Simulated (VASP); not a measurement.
**Relaxed cell of Cu3Au (Auricupride) with and without spin-orbit coupling**

Aim: relax Cu3Au (Auricupride) with and without spin-orbit coupling. The starting structure is a measured crystal structure from the Crystallography Open Database. The first relaxation on each setting starts from this cell expanded by 3 % in volume.

Method: Kohn-Sham DFT with plane waves and PAW; PBEsol and PBEsol + spin-orbit coupling, in VASP 6.6.1.

**1. The starting structure**

Symmetry: Pm-3m, No. 221, cubic system. Conventional cell: a = 3.740 Å, b = 3.740 Å, c = 3.740 Å, α = 90.00°, β = 90.00°, γ = 90.00°. Nearest to Au lie 12 Cu at 2.64 Å. Nearest to Cu lie 8 Cu at 2.64 Å and 4 Au at 2.64 Å. Farther neighbours are not listed.

**2. Relaxation without spin-orbit coupling**

This run starts from the cell of an earlier relaxation, which isn't shown; the restart sets up the plane waves anew.

File INCAR:

```
SYSTEM = Cu3Au
PREC = Accurate
ENCUT = 450
EDIFF = 1E-06
NELM = 100
ISMEAR = 1
SIGMA = 0.15
LREAL = .FALSE.
ALGO = Normal
GGA = PS
NBANDS = 28
LASPH = .TRUE.
LORBIT = 11
LWAVE = .FALSE.
LCHARG = .FALSE.
KPAR = 8
IBRION = 2
NSW = 50
ISIF = 3
EDIFFG = -0.006
```

File POSCAR:

```
Cu3Au
1.0
    3.7154492573      0.0000000000      0.0000000000
    0.0000000000      3.7154492573      0.0000000000
    0.0000000000      0.0000000000      3.7154492573
Au Cu
1 3
Direct
    0.0000000000      0.0000000000      0.0000000000
    0.5000000000      0.5000000000      0.0000000000
    0.5000000000      0.0000000000      0.5000000000
    0.0000000000      0.5000000000      0.5000000000
```

File KPOINTS:

```
Automatic mesh
0
Gamma
8 8 8
0 0 0
```

Potentials, in the order of the species: Au and Cu (PBE family, release 64).

Run with:

```sh
> mpirun -np 8 vasp_std
```

Output:

```text
[banner, memory and clock lines left out]
running    8 mpi-ranks, on    1 nodes
 distrk:  each k-point on    1 cores,    8 groups
 distr:  one band on    1 cores,    1 groups

 POSCAR found type information on POSCAR AuCu
 POSCAR found :  2 types and       4 ions
|                                                                             |
|           W    W    AA    RRRRR   N    N  II  N    N   GGGG   !!!           |
|           W    W   A  A   R    R  NN   N  II  NN   N  G    G  !!!           |
|           W    W  A    A  R    R  N N  N  II  N N  N  G       !!!           |
|           W WW W  AAAAAA  RRRRR   N  N N  II  N  N N  G  GGG   !            |
|           WW  WW  A    A  R   R   N   NN  II  N   NN  G    G                |
|           W    W  A    A  R    R  N    N  II  N    N   GGGG   !!!           |
|                                                                             |
|     For optimal performance we recommend to set                             |
|       NCORE = 2 up to number-of-cores-per-socket                            |
|     NCORE specifies how many cores store one orbital (NPAR=cpu/NCORE).      |
|     This setting can greatly improve the performance of VASP for DFT.       |
|     The default, NCORE=1 might be grossly inefficient on modern             |
|     multi-core architectures or massively parallel machines. Do your        |
|     Unfortunately you need to use the default for GW and RPA                |
|     calculations (for HF NCORE is supported but not extensively tested      |
|     yet).                                                                   |
|                                                                             |

|                                                                             |
|               ----> ADVICE to this user running VASP <----                  |
|                                                                             |
|     You enforced a specific xc type in the INCAR file but a different       |
|     [... a line on the potential file left out ...]
|     I HOPE YOU KNOW WHAT YOU ARE DOING!                                     |
|                                                                             |

 LDA part: xc-table for (Slater+PW92), standard interpolation
 POSCAR, INCAR and KPOINTS ok, starting setup
 FFT: planning ... GRIDC
 FFT: planning ... GRID_SOFT
 FFT: planning ... GRID
 WAVECAR not read
 entering main loop
       N       E                     dE             d eps       ncg     rms          rms(c)
DAV:   1     0.345714418513E+03    0.34571E+03   -0.18282E+04  2032   0.228E+03
DAV:   2     0.117850649859E+02   -0.33393E+03   -0.31951E+03  1976   0.407E+02
DAV:   3    -0.194733066393E+02   -0.31258E+02   -0.29661E+02  2152   0.163E+02
DAV:   4    -0.202858139044E+02   -0.81251E+00   -0.80979E+00  2620   0.319E+01
DAV:   5    -0.202963688136E+02   -0.10555E-01   -0.10554E-01  2856   0.286E+00    0.174E+01
DAV:   6    -0.184618782604E+02    0.18345E+01   -0.27882E+01  2208   0.121E+02    0.808E+00
DAV:   7    -0.170798077212E+02    0.13821E+01   -0.75233E+00  2288   0.899E+01    0.512E+00
DAV:   8    -0.170610561679E+02    0.18752E-01   -0.46850E-01  2876   0.793E+00    0.346E+00
DAV:   9    -0.170649113097E+02   -0.38551E-02   -0.25329E-01  3072   0.121E+01    0.234E+00
DAV:  10    -0.170309465864E+02    0.33965E-01   -0.12758E-01  3024   0.946E+00    0.187E-01
DAV:  11    -0.170317064197E+02   -0.75983E-03   -0.11590E-02  2896   0.127E+00    0.185E-01
DAV:  12    -0.170316392914E+02    0.67128E-04   -0.18892E-04  2508   0.147E-01    0.978E-02
DAV:  13    -0.170316030589E+02    0.36233E-04   -0.13396E-04  3008   0.139E-01    0.570E-03
DAV:  14    -0.170316031210E+02   -0.62034E-07   -0.15393E-05  2472   0.590E-02    0.103E-02
DAV:  15    -0.170316030658E+02    0.55179E-07   -0.29608E-07  1124   0.107E-02
   1 F= -.17031603E+02 E0= -.17030338E+02  d E =-.170316E+02
 curvature:   0.00 expect dE= 0.000E+00 dE for cont linesearch  0.000E+00
 trial: gam= 0.00000 g(F)=  0.000E+00 g(S)=  0.193E-04 ort = 0.000E+00 (trialstep = 0.100E+01)
 search vector abs. value=  0.193E-04
 reached required accuracy - stopping structural energy minimisation
```

It took 4.6 s on 8 MPI ranks of Intel Xeon 6975P-C (Granite Rapids), shared host; peak memory 1.5 GiB; 33 s of CPU time.

The logs omit lines about the potential files and the build; timing stands in the text.

From OUTCAR (step 2):

```text
ion  position               nearest neighbor table
   1  0.000  0.000  0.000-   2 2.63   3 2.63   4 2.63   3 2.63   4 2.63   2 2.63   4 2.63   4 2.63
                             2 2.63   3 2.63   3 2.63   2 2.63
   2  0.500  0.500  0.000-   1 2.63   3 2.63   4 2.63   3 2.63   4 2.63   1 2.63   3 2.63   3 2.63
                             1 2.63   4 2.63   4 2.63   1 2.63
   3  0.500  0.000  0.500-   1 2.63   2 2.63   4 2.63   1 2.63   2 2.63   2 2.63   4 2.63   2 2.63
                             1 2.63   4 2.63   1 2.63   4 2.63
   4  0.000  0.500  0.500-   1 2.63   2 2.63   3 2.63   1 2.63   2 2.63   1 2.63   3 2.63   1 2.63
                             2 2.63   3 2.63   2 2.63   3 2.63

  LATTYP: Found a simple cubic cell.
 ALAT       =     3.7154492573

 Subroutine GETGRP returns: Found 48 space group operations
 (whereof 48 operations were pure point group operations)

The static configuration has the point symmetry O_h .

 Found     35 irreducible k-points:

   k-points           NKPTS =     35   k-points in BZ     NKDIM =     35   number of bands    NBANDS=     28

   dimension x,y,z NGX =    28 NGY =   28 NGZ =   28
   dimension x,y,z NGXF=    56 NGYF=   56 NGZF=   56

   ENCUT  =  450.0 eV  33.07 Ry    5.75 a.u.   6.43  6.43  6.43*2*pi/ulx,y,z

   NELECT =      44.0000    total number of electrons

 k-points in reciprocal lattice and weights: Automatic mesh
   0.00000000  0.00000000  0.00000000       0.002
   0.12500000  0.00000000  0.00000000       0.012
   0.25000000  0.00000000  0.00000000       0.012
   0.37500000  0.00000000  0.00000000       0.012
   0.50000000  0.00000000  0.00000000       0.006
   0.12500000  0.12500000  0.00000000       0.023
   0.25000000  0.12500000  0.00000000       0.047
   0.37500000  0.12500000  0.00000000       0.047
   0.50000000  0.12500000  0.00000000       0.023
[...]
0.50000000  0.50000000  0.37500000       0.012
   0.50000000  0.50000000  0.50000000       0.002

 average (electrostatic) potential at core
       1 -65.5510       2 -62.4525       3 -62.4525       4 -62.4525

 E-fermi :   8.5256

 k-point     1 :       0.0000    0.0000    0.0000
  band No.  band energies     occupation
    ...
     17       6.9058      2.00000
     18       6.9058      2.00000
     19       7.0712      2.00000
     20       7.0712      2.00000
     21       7.0712      2.00000
     22       9.6318     -0.00000
     23       9.6318     -0.00000
     24       9.6318     -0.00000
     25      14.5798      0.00000
     26      16.1929      0.00000
    ...

 k-point     2 :       0.1250    0.0000    0.0000
  band No.  band energies     occupation
    ...
     17       6.7675      2.00000
     18       6.8852      2.00000
     19       6.8852      2.00000
     20       6.9060      2.00000
     21       7.0709      2.00000
     22       8.6359      0.05676
     23      10.2161     -0.00000
     24      10.2161     -0.00000
     25      14.9827      0.00000
     26      16.1198      0.00000
    ...

 k-point     3 :       0.2500    0.0000    0.0000
  band No.  band energies     occupation
    ...
     18       6.6351      2.00000
     19       6.6927      2.00000
     20       6.9063      2.00000
     21       6.9414      2.00000
     22       7.0699      2.00000
     23      11.4634     -0.00000
     24      11.4634     -0.00000
     25      15.3268      0.00000
     26      15.9273      0.00000
     27      18.1948      0.00000
    ...

  Total       -0.0231173     -0.0231173     -0.0231173      0.0000000      0.0000000     -0.0000000
  in kB       -0.7221277     -0.7221277     -0.7221277      0.0000000      0.0000000     -0.0000000
  external PRESSURE =      -0.7221277 kB  Pullay stress =       0.0000000 kB

  energy-cutoff  :      450.00
  volume of cell :       51.29
      direct lattice vectors                 reciprocal lattice vectors
     3.715449257  0.000000000  0.000000000     0.269146456  0.000000000  0.000000000
     0.000000000  3.715449257  0.000000000     0.000000000  0.269146456  0.000000000
     0.000000000  0.000000000  3.715449257     0.000000000  0.000000000  0.269146456

 POSITION                                       TOTAL-FORCE (eV/Angst)
 -----------------------------------------------------------------------------------
      0.00000      0.00000      0.00000         0.000000      0.000000      0.000000
      1.85772      1.85772      0.00000         0.000000      0.000000      0.000000
      1.85772      0.00000      1.85772         0.000000      0.000000      0.000000
      0.00000      1.85772      1.85772         0.000000      0.000000      0.000000
 -----------------------------------------------------------------------------------
    total drift:                                0.000000      0.000000      0.000000

  FREE ENERGIE OF THE ION-ELECTRON SYSTEM (eV)
  ---------------------------------------------------
  free  energy   TOTEN  =       -17.0316030658 eV

  energy  without entropy=      -17.0278081877  energy(sigma->0) =      -17.03033811

 reached required accuracy - stopping structural energy minimisation

 total charge
# of ion       s       p       d       tot
------------------------------------------
    1        0.659   0.498   8.659   9.817
    2        0.425   0.368   9.198   9.991
    3        0.425   0.368   9.198   9.991
    4        0.425   0.368   9.198   9.991
--------------------------------------------------
tot          1.933   1.604  36.252  39.790

[... 3 further parts left out ...]
```

CONTCAR:

```
Cu3Au
   1.00000000000000
     3.7154492573000000    0.0000000000000000    0.0000000000000000
     0.0000000000000000    3.7154492573000000    0.0000000000000000
     0.0000000000000000    0.0000000000000000    3.7154492573000000
  Au              Cu
     1     3
Direct
     0.0000000000000000    0.0000000000000000    0.0000000000000000
     0.5000000000000000    0.5000000000000000    0.0000000000000000
     0.5000000000000000    0.0000000000000000    0.5000000000000000
     0.0000000000000000    0.5000000000000000    0.5000000000000000
```

The PAW data sets were made with PBE, which is usual practice but a small mismatch for other functionals. The run keeps the 48 symmetry operations of its start, so it cannot find a distortion of lower symmetry.

Without spin-orbit coupling the relaxed cell holds 12.823 Å³ an atom, with a = 3.715 Å.

**3. Relaxation with spin-orbit coupling**

Against step 2 the input has LNONCOLLINEAR = .TRUE., MAGMOM = 0 0 0 0 0 0 0 0 0 0 0 0, GGA_COMPAT = .FALSE. and LSORBIT = .TRUE. (also changed: NBANDS and LMAXMIX). This run starts from the cell of an earlier relaxation, which isn't shown; the restart sets up the plane waves anew.

INCAR: that of step 2 with these lines changed.

```diff
@@ -10,4 +10,9 @@
 GGA = PS
-NBANDS = 28
+LNONCOLLINEAR = .TRUE.
+MAGMOM = 0 0 0 0 0 0 0 0 0 0 0 0
+NBANDS = 56
+GGA_COMPAT = .FALSE.
 LASPH = .TRUE.
+LSORBIT = .TRUE.
+LMAXMIX = 4
 LORBIT = 11
```

File POSCAR:

```
Cu3Au
1.0
    3.7103655597      0.0000000000      0.0000000000
    0.0000000000      3.7103655597      0.0000000000
    0.0000000000      0.0000000000      3.7103655597
Au Cu
1 3
Direct
    0.0000000000      0.0000000000      0.0000000000
    0.5000000000      0.5000000000      0.0000000000
    0.5000000000      0.0000000000      0.5000000000
    0.0000000000      0.5000000000      0.5000000000
```

KPOINTS is that of step 2.

Run with:

```sh
> mpirun -np 8 vasp_ncl
```

Output:

```text
[banner, memory and clock lines left out]
running    8 mpi-ranks, on    1 nodes
[...]
[... a notice as in an earlier step ...]

 [... a notice as in an earlier step ...]

 LDA part: xc-table for (Slater+PW92), standard interpolation
 POSCAR, INCAR and KPOINTS ok, starting setup
[...]
entering main loop
       N       E                     dE             d eps       ncg     rms          rms(c)
DAV:   1     0.431711704070E+03    0.43171E+03   -0.16994E+04  3984   0.230E+03
DAV:   2     0.459009682735E+02   -0.38581E+03   -0.36533E+03  3944   0.498E+02
DAV:   3    -0.176863354644E+02   -0.63587E+02   -0.59120E+02  4176   0.226E+02
DAV:   4    -0.206390523788E+02   -0.29527E+01   -0.29227E+01  5000   0.659E+01
[...]
DAV:  13    -0.173725174449E+02    0.50634E-04   -0.28158E-04  6120   0.221E-01    0.189E-02
DAV:  14    -0.173725162817E+02    0.11632E-05   -0.35858E-05  4648   0.811E-02    0.661E-03
DAV:  15    -0.173725161027E+02    0.17899E-06   -0.75158E-07  2552   0.129E-02
   1 F= -.17372516E+02 E0= -.17371125E+02  d E =-.173725E+02  mag=    -0.0000     0.0000     0.0000
[... from here on, the cycles between the ionic steps are left out ...]
   2 F= -.17372401E+02 E0= -.17370992E+02  d E =0.115263E-03  mag=    -0.0000    -0.0000     0.0000
   3 F= -.17372515E+02 E0= -.17371120E+02  d E =0.137337E-05  mag=    -0.0000    -0.0000     0.0000
   4 F= -.17372517E+02 E0= -.17371124E+02  d E =-.947214E-06  mag=     0.0000    -0.0000     0.0000
[...]
reached required accuracy - stopping structural energy minimisation
```

The job ended after 47 s (8 MPI ranks; peak memory 2.7 GiB; 6 min of CPU time).

OUTCAR, selected parts (step 3):

```text
  Total        0.0059770      0.0059770      0.0059770     -0.0000000     -0.0000000     -0.0000000
  in kB        0.1875422      0.1875422      0.1875422     -0.0000000     -0.0000000     -0.0000000
  external PRESSURE =       0.1875422 kB  Pullay stress =       0.0000000 kB

 POSITION                                       TOTAL-FORCE (eV/Angst)
 -----------------------------------------------------------------------------------
      0.00000      0.00000      0.00000         0.000000     -0.000000      0.000000
      1.85496      1.85496      0.00000        -0.000000     -0.000000      0.000000
      1.85496     -0.00000      1.85496         0.000000      0.000000      0.000000
      0.00000      1.85496      1.85496        -0.000000      0.000000      0.000000
 -----------------------------------------------------------------------------------
    total drift:                                0.000000      0.000000      0.000000

  FREE ENERGIE OF THE ION-ELECTRON SYSTEM (eV)
  ---------------------------------------------------
  free  energy   TOTEN  =       -17.3725170499 eV

  energy  without entropy=      -17.3683367419  energy(sigma->0) =      -17.37112361

 magnetization (x)
# of ion       s       p       d       tot
------------------------------------------
    1        0.000  -0.000  -0.000  -0.000
    2        0.000   0.000  -0.000  -0.000
    3        0.000   0.000   0.000   0.000
    4        0.000  -0.000  -0.000  -0.000
--------------------------------------------------
tot          0.000   0.000  -0.000  -0.000

 magnetization (y)
# of ion       s       p       d       tot
------------------------------------------
    1       -0.000   0.000   0.000   0.000
    2        0.000  -0.000   0.000   0.000
    3       -0.000  -0.000  -0.000  -0.000
    4       -0.000   0.000   0.000   0.000
--------------------------------------------------
tot         -0.000   0.000  -0.000  -0.000

 magnetization (z)
# of ion       s       p       d       tot
------------------------------------------
    1       -0.000  -0.000  -0.000  -0.000
    2        0.000  -0.000  -0.000  -0.000
    3        0.000   0.000  -0.000  -0.000
    4       -0.000   0.000  -0.000  -0.000
--------------------------------------------------
tot         -0.000   0.000  -0.000  -0.000

[... 1 part as in an earlier step ...]

[... 3 further parts left out ...]
[key lines of the parts left out:]
E-fermi :   8.5838
```

With spin-orbit coupling the relaxed cell holds 12.765 Å³ an atom, with a = 3.710 Å.

**4. The runs compared**

```
                        run  volume (Å³/atom)   a (Å)  pressure left (GPa)  core minutes
without spin-orbit coupling            12.823  3.7154               -0.072          2.08
   with spin-orbit coupling            12.765  3.7099                0.019          13.9
```

Core minutes are wall time times ranks, summed over the relaxations behind a row (those for a bulk modulus apart), on shared hosts.

**5. Outcome**

```json
{"volume without spin-orbit coupling": "12.823 Å³/atom", "volume with spin-orbit coupling": "12.765 Å³/atom"}
```

What this shows: The run with spin-orbit coupling gives a volume -0.45 % from the one without. The relaxations stop with -0.072 and 0.019 GPa left; at a bulk modulus of 50 GPa, to name a scale, that difference alone shifts the volume by 0.18 %. The k mesh isn't tested here. GGA_COMPAT also differs between the two. Further runs on this material are not shown.

[Lines on the potential files, build, host, timing and source positions are cut from VASP's logs without a mark.]

[Logs are printed without paths, hosts, clocks, repeated set-up lines and the standing remarks that a program may print on its own settings, such as how far it seeks lower states.]

[Hosts, paths, dates, database ids (printed as entryN), source tags and the programs' standing remarks are cut or masked in the printed files.]
